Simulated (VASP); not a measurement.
# KTiO2F (P4/mmm) in VASP: single point with PBEsol

Aim: the single point of KTiO2F with PBEsol.

Everything below comes from runs of VASP 6.6.1. Logs are shortened: lines on timing, memory, paths and dates and some standing lists are left out, and cuts for length are marked.

**1. The cell of the first run**

It takes space group P4/mmm (No. 123, tetragonal). The conventional cell has a = 3.837 Å, b = 3.837 Å, c = 4.108 Å, α = 90.00°, β = 90.00°, γ = 90.00°. K (site symmetry 4/mmm) has 4 F at 2.71 Å and 8 O at 2.81 Å and 8 Ti at 3.40 Å within 3.6 Å. Ti (site symmetry 4/mmm) has 4 O at 1.92 Å and 2 F at 2.05 Å within 2.5 Å. Within 2.5 Å of O (site symmetry mmm) lie 2 Ti at 1.92 Å. F (site symmetry 4/mmm) has 2 Ti at 2.05 Å and 4 K at 2.71 Å and 8 O at 2.81 Å within 2.9 Å.

**2. Single point, PBEsol**

The input, INCAR:

```
PREC = Accurate
ENCUT = 600
EDIFF = 1E-6
ISMEAR = 1
SIGMA = 0.05
LREAL = False
LASPH = True
NELM = 120
ALGO = Normal
ISIF = 2
LWAVE = False
LCHARG = True
GGA = PS
LELF = True
LVHAR = True
NBANDS = 28
GGA_COMPAT = False
```

The input, KPOINTS:

```
Automatic mesh
0
Gamma
  5 5 5
```

The input, POSCAR:

```
KTiO2F
1.0
    3.8366359999      0.0000000000      0.0000000000
    0.0000000000      3.8366359999      0.0000000000
    0.0000000000      0.0000000000      4.1082723549
K Ti O F
1 1 2 1
Direct
    0.0000000000      0.0000000000      0.0000000000
    0.5000000000      0.5000000000      0.5000000000
    0.5000000000      0.0000000000      0.5000000000
    0.0000000000      0.5000000000      0.5000000000
    0.5000000000      0.5000000000      0.0000000000
```

Potentials or basis: VASP PAW PBE potentials, release 64 (K_sv, Ti_sv, O, F).

On the command line:

```
$ cat potpaw_PBE.64/K_sv/POTCAR potpaw_PBE.64/Ti_sv/POTCAR potpaw_PBE.64/O/POTCAR potpaw_PBE.64/F/POTCAR > POTCAR
$ mpirun -np 1 vasp_std > vasp.out
```

OUTCAR:

```text
PREC = Accurate
   ENCUT = 600
   EDIFF = 1E-6
   ISMEAR = 1
   LREAL = False
   LASPH = True
   NELM = 120
   ISIF = 2
   GGA = PS

 ion  position               nearest neighbor table
   1  0.000  0.000  0.000-   5 2.71   5 2.71   5 2.71   5 2.71   4 2.81   4 2.81   4 2.81   4 2.81
                             3 2.81   3 2.81   3 2.81   3 2.81
   2  0.500  0.500  0.500-   3 1.92   4 1.92   3 1.92   4 1.92   5 2.05   5 2.05
   3  0.500  0.000  0.500-   2 1.92   2 1.92   1 2.81   1 2.81   1 2.81   1 2.81
   4  0.000  0.500  0.500-   2 1.92   2 1.92   1 2.81   1 2.81   1 2.81   1 2.81
   5  0.500  0.500  0.000-   2 2.05   2 2.05   1 2.71   1 2.71   1 2.71   1 2.71

  LATTYP: Found a simple tetragonal cell.
 ALAT       =     3.8366359999
 C/A-ratio  =     1.0708006584

  Lattice vectors:

 A1 = (   3.8366359999,   0.0000000000,   0.0000000000)
 A2 = (   0.0000000000,   3.8366359999,   0.0000000000)
 A3 = (   0.0000000000,   0.0000000000,   4.1082723549)

Analysis of symmetry for initial positions (statically):
=====================================================================
 Subroutine PRICEL returns:
 Original cell was already a primitive cell.

 Routine SETGRP: Setting up the symmetry group for a
 simple tetragonal supercell.

 Subroutine GETGRP returns: Found 16 space group operations
 (whereof 16 operations were pure point group operations)
 out of a pool of 16 trial point group operations.

The static configuration has the point symmetry D_4h.

Analysis of symmetry for dynamics (positions and initial velocities):
=====================================================================
 Subroutine PRICEL returns:
 Original cell was already a primitive cell.

 Routine SETGRP: Setting up the symmetry group for a
 simple tetragonal supercell.

 Subroutine GETGRP returns: Found 16 space group operations
 (whereof 16 operations were pure point group operations)
 out of a pool of 16 trial point group operations.

The dynamic configuration has the point symmetry D_4h.

 Subroutine INISYM returns: Found 16 space group operations
 (whereof 16 operations are pure point group operations),
 and found     1 'primitive' translations

----------------------------------------------------------------------------------------

                                     Primitive cell

  volume of cell :      60.4728

  direct lattice vectors                    reciprocal lattice vectors
     3.836636000  0.000000000  0.000000000     0.260645003  0.000000000  0.000000000
     0.000000000  3.836636000  0.000000000     0.000000000  0.260645003  0.000000000
     0.000000000  0.000000000  4.108272355     0.000000000  0.000000000  0.243411321

  length of vectors
     3.836636000  3.836636000  4.108272355     0.260645003  0.260645003  0.243411321

  position of ions in fractional coordinates (direct lattice)
     0.000000000  0.000000000  0.000000000
     0.500000000  0.500000000  0.500000000
     0.500000000  0.000000000  0.500000000
     0.000000000  0.500000000  0.500000000
     0.500000000  0.500000000  0.000000000

  ion indices of the primitive-cell ions
   primitive index   ion index
                 1           1
                 2           2
                 3           3
                 4           4
                 5           5

----------------------------------------------------------------------------------------

 KPOINTS: Automatic mesh

Automatic generation of k-mesh.
 Grid dimensions read from file:
 generate k-points for:    5    5    5

 Generating k-lattice:

  Cartesian coordinates                     Fractional coordinates (reciprocal lattice)
     0.052129001  0.000000000  0.000000000     0.200000000  0.000000000  0.000000000
     0.000000000  0.052129001  0.000000000     0.000000000  0.200000000  0.000000000
     0.000000000  0.000000000  0.048682264     0.000000000  0.000000000  0.200000000

  Length of vectors
     0.052129001  0.052129001  0.048682264

  Shift w.r.t. Gamma in fractional coordinates (k-lattice)
     0.000000000  0.000000000  0.000000000

 Subroutine IBZKPT returns following result:
 ===========================================

 Found     18 irreducible k-points:

 Following reciprocal coordinates:
            Coordinates               Weight
  0.000000  0.000000  0.000000      1.000000
  0.200000  0.000000  0.000000      4.000000
  0.400000  0.000000  0.000000      4.000000
  0.200000  0.200000  0.000000      4.000000
  0.400000  0.200000  0.000000      8.000000
  0.400000  0.400000  0.000000      4.000000
[... 10 lines left out ...]
  0.400000  0.200000  0.400000     16.000000
  0.400000  0.400000  0.400000      8.000000
   k-points           NKPTS =     18   k-points in BZ     NKDIM =     18   number of bands    NBANDS=     28
   number of dos      NEDOS =    301   number of ions     NIONS =      5
   total plane-waves  NPLWV =  36864
   dimension x,y,z NGX =    32 NGY =   32 NGZ =   36
   dimension x,y,z NGXF=    64 NGYF=   64 NGZF=   72
   ions per type =               1   1   2   1
   NGX,Y,Z   is equivalent  to a cutoff of  13.87, 13.87, 14.57 a.u.
   NGXF,Y,Z  is equivalent  to a cutoff of  27.73, 27.73, 29.14 a.u.
 SYSTEM =  unknown system
   PREC   = accura    normal or accurate (medium, high low for compatibility)
   ISTART =      0    job   : 0-new  1-cont  2-samecut
   ICHARG =      2    charge: 1-file 2-atom 10-const
   ISPIN  =      1    spin polarized calculation?
   LNONCOLLINEAR =      F non collinear calculations
   LSORBIT =      F    spin-orbit coupling
   LASPH  =      T    aspherical Exc in radial PAW
   ENCUT  =  600.0 eV  44.10 Ry    6.64 a.u.   7.66  7.66  8.21*2*pi/ulx,y,z
   NELM   =    120;   NELMIN=  2; NELMDL= -5     # of ELM steps
   EDIFF  = 0.1E-05   stopping-criterion for ELM
   LREAL  =      F    real-space projection
   EDIFFG = 0.1E-04   stopping-criterion for IOM
   NSW    =      0    number of steps for IOM
   IBRION =     -1    ionic relax: 0-MD 1-quasi-New 2-CG
   NFREE  =      0    steps in history (QN), initial steepest desc. (CG)
   ISIF   =      2    stress and relaxation
   ISYM   =      2    0-nonsym 1-usesym 2-fastsym
   POTIM  = 0.5000    time-step for ionic-motion
   TEBEG  =    0.0;   TEEND  =   0.0 temperature during run
   PSTRESS=    0.0 pullay stress
   NELECT =      40.0000    total number of electrons
   NUPDOWN=      -1.0000    fix difference up-down
   EMIN   =  10.00;   EMAX   =-10.00  energy-range for DOS
   EFERMI =   0.00;   METHOD = LEGACY
   ISMEAR =     1;   SIGMA  =   0.05  broadening in eV -4-tet -1-fermi 0-gaus
   EFERMI_NEDOS =   21; number of points for ismear=-14 and -15
   IALGO  =     38    algorithm
   IMIX   =      4    mixing-type and parameters
     AMIX     =   0.40;   BMIX     =  1.00
     AMIX_MAG =   1.60;   BMIX_MAG =  1.00
  volume/ion in A,a.u.               =      12.09        81.62
  Fermi-wavevector in a.u.,A,eV,Ry     =   1.426400  2.695505 27.682647  2.034617
  Thomas-Fermi vector in A             =   2.546681
   LORBIT       =      0    0 simple, 1 ext, 2 COOP (PROOUT), +10 PAW based schemes
   GGA     = PS    functional components
   LHFCALC =     F    Hartree Fock is set to
   AEXX    =    0.0000 exact exchange contribution
   IVDW    =     0    specifies the selected vdW correction
   LEPSILON=     F    determine dielectric tensor
   LRPA    =     F    only Hartree local field effects (RPA)
 non-spin polarized calculation
 Methfessel and Paxton  Order N= 1 SIGMA  =   0.05
  energy-cutoff  :      600.00
  volume of cell :       60.47
 maximum number of plane-waves:      2033
 NGX is ok and might be reduce to    32
   NGX = 15   NGY = 15   NGZ = 17

 number of electron      40.0000005 magnetization

 Free energy of the ion-electron system (eV)
  ---------------------------------------------------
  ext. energy  EPLUGINS =         0.00000000
  ---------------------------------------------------
  free energy    TOTEN  =       -36.12416877 eV

  energy without entropy =      -36.12463503  energy(sigma->0) =      -36.12432419

 E-fermi :   3.1609     XC(G=0): -10.9763

 val. band max:        3.1205570128   @ k =   0.4000   0.4000   0.2000
 cond. band min:       4.2361916504   @ k =   0.0000   0.0000   0.0000
 fundamental gap:      1.1156346377
 Fermi energy:         3.1609339680

 k-point     1 :       0.0000    0.0000    0.0000
  band No.  band energies     occupation
      1     -53.9731      2.00000
      2     -30.5225      2.00000
      3     -30.2148      2.00000
      4     -30.2148      2.00000
      5     -24.8173      2.00000
      6     -20.7269      2.00000
[... 20 lines left out ...]
     27      10.1421      0.00000
     28      10.8374      0.00000

 k-point     2 :       0.2000    0.0000    0.0000
  band No.  band energies     occupation
      1     -53.9724      2.00000
      2     -30.5213      2.00000
      3     -30.2436      2.00000
      4     -30.2137      2.00000
      5     -24.7983      2.00000
      6     -20.7444      2.00000
[... 20 lines left out ...]
     27      10.6681      0.00000
     28      11.3785      0.00000

 k-point     3 :       0.4000    0.0000    0.0000
  band No.  band energies     occupation
      1     -53.9714      2.00000
      2     -30.5195      2.00000
      3     -30.2897      2.00000
      4     -30.2118      2.00000
      5     -24.7672      2.00000
      6     -20.7732      2.00000
[... 20 lines left out ...]
     27      12.3055      0.00000
     28      12.3623      0.00000

 k-point     4 :       0.2000    0.2000    0.0000
  band No.  band energies     occupation
      1     -53.9718      2.00000
      2     -30.5202      2.00000
      3     -30.2428      2.00000
      4     -30.2419      2.00000
      5     -24.7829      2.00000
      6     -20.7523      2.00000
[... 20 lines left out ...]
     27      11.1172      0.00000
     28      11.8363      0.00000

 k-point     5 :       0.4000    0.2000    0.0000
  band No.  band energies     occupation
      1     -53.9707      2.00000
      2     -30.5183      2.00000
      3     -30.2882      2.00000
      4     -30.2402      2.00000
      5     -24.7577      2.00000
      6     -20.7656      2.00000
[... 20 lines left out ...]
     27      12.3993      0.00000
     28      12.6590      0.00000

 k-point     6 :       0.4000    0.4000    0.0000
  band No.  band energies     occupation
      1     -53.9697      2.00000
      2     -30.5166      2.00000
      3     -30.2858      2.00000
      4     -30.2855      2.00000
      5     -24.7423      2.00000
      6     -20.7535      2.00000
[... 277 lines left out ...]
      5     -24.7560      2.00000
      6     -20.4768      2.00000
[... 20 lines left out ...]
     27      12.4642      0.00000
     28      13.3221      0.00000

 k-point    16 :       0.2000    0.2000    0.4000
  band No.  band energies     occupation
      1     -53.9708      2.00000
      2     -30.5972      2.00000
      3     -30.2410      2.00000
      4     -30.2405      2.00000
      5     -24.7670      2.00000
      6     -20.4582      2.00000
[... 20 lines left out ...]
     27      12.1006      0.00000
     28      12.6337      0.00000

 k-point    17 :       0.4000    0.2000    0.4000
  band No.  band energies     occupation
      1     -53.9697      2.00000
      2     -30.5948      2.00000
      3     -30.2862      2.00000
      4     -30.2388      2.00000
      5     -24.7469      2.00000
      6     -20.4703      2.00000
[... 20 lines left out ...]
     27      12.2699      0.00000
     28      12.5524      0.00000

 k-point    18 :       0.4000    0.4000    0.4000
  band No.  band energies     occupation
      1     -53.9687      2.00000
      2     -30.5926      2.00000
      3     -30.2841      2.00000
      4     -30.2839      2.00000
      5     -24.7321      2.00000
      6     -20.4598      2.00000
[... 20 lines left out ...]
     27      11.8340      0.00000
     28      11.9393      0.00000

------------------------ aborting loop because EDIFF is reached ----------------------------------------

  FORCE on cell =-STRESS in cart. coord.  units (eV):
  Direction    XX          YY          ZZ          XY          YZ          ZX
  --------------------------------------------------------------------------------------
  -------------------------------------------------------------------------------------
  Total        0.1410285      0.1410285      0.0801367      0.0000000      0.0000000      0.0000000
  in kB        3.7364323      3.7364323      2.1231547      0.0000000      0.0000000      0.0000000
  external PRESSURE =       3.1986731 kB  Pullay stress =       0.0000000 kB

 VOLUME and BASIS-vectors are now :
 -----------------------------------------------------------------------------
  energy-cutoff  :      600.00
  volume of cell :       60.47
      direct lattice vectors                 reciprocal lattice vectors
     3.836636000  0.000000000  0.000000000     0.260645003  0.000000000  0.000000000
     0.000000000  3.836636000  0.000000000     0.000000000  0.260645003  0.000000000
     0.000000000  0.000000000  4.108272355     0.000000000  0.000000000  0.243411321

 POSITION                                       TOTAL-FORCE (eV/Angst)
 -----------------------------------------------------------------------------------
      0.00000      0.00000      0.00000         0.000000      0.000000      0.000000
      1.91832      1.91832      2.05414         0.000000      0.000000      0.000000
      1.91832      0.00000      2.05414         0.000000      0.000000      0.000000
      0.00000      1.91832      2.05414         0.000000      0.000000      0.000000
      1.91832      1.91832      0.00000         0.000000      0.000000      0.000000
 -----------------------------------------------------------------------------------
    total drift:                                0.000000     -0.000000     -0.000000

  FREE ENERGIE OF THE ION-ELECTRON SYSTEM (eV)
  ---------------------------------------------------
  free  energy   TOTEN  =       -36.1241687695 eV

  energy  without entropy=      -36.1246350280  energy(sigma->0) =      -36.12432419
```

Run time: 49 s. Hardware: 1 thread of Intel Xeon (Emerald Rapids), shared host; peak memory 0.21 GiB.

Results:

```yaml
Free_energy: -36.1242 eV
Pressure: 0.3 GPa
Band_gap_on_the_k_mesh: 1.12 eV (least direct gap 1.70 eV)
```

Stress tensor (GPa, compression positive):
```
0.37 0.00 0.00
0.00 0.37 0.00
0.00 0.00 0.21
```

Caveat: the PAW data sets were made with another functional, which shifts forces and pressure a little. A k mesh can miss the band edges.
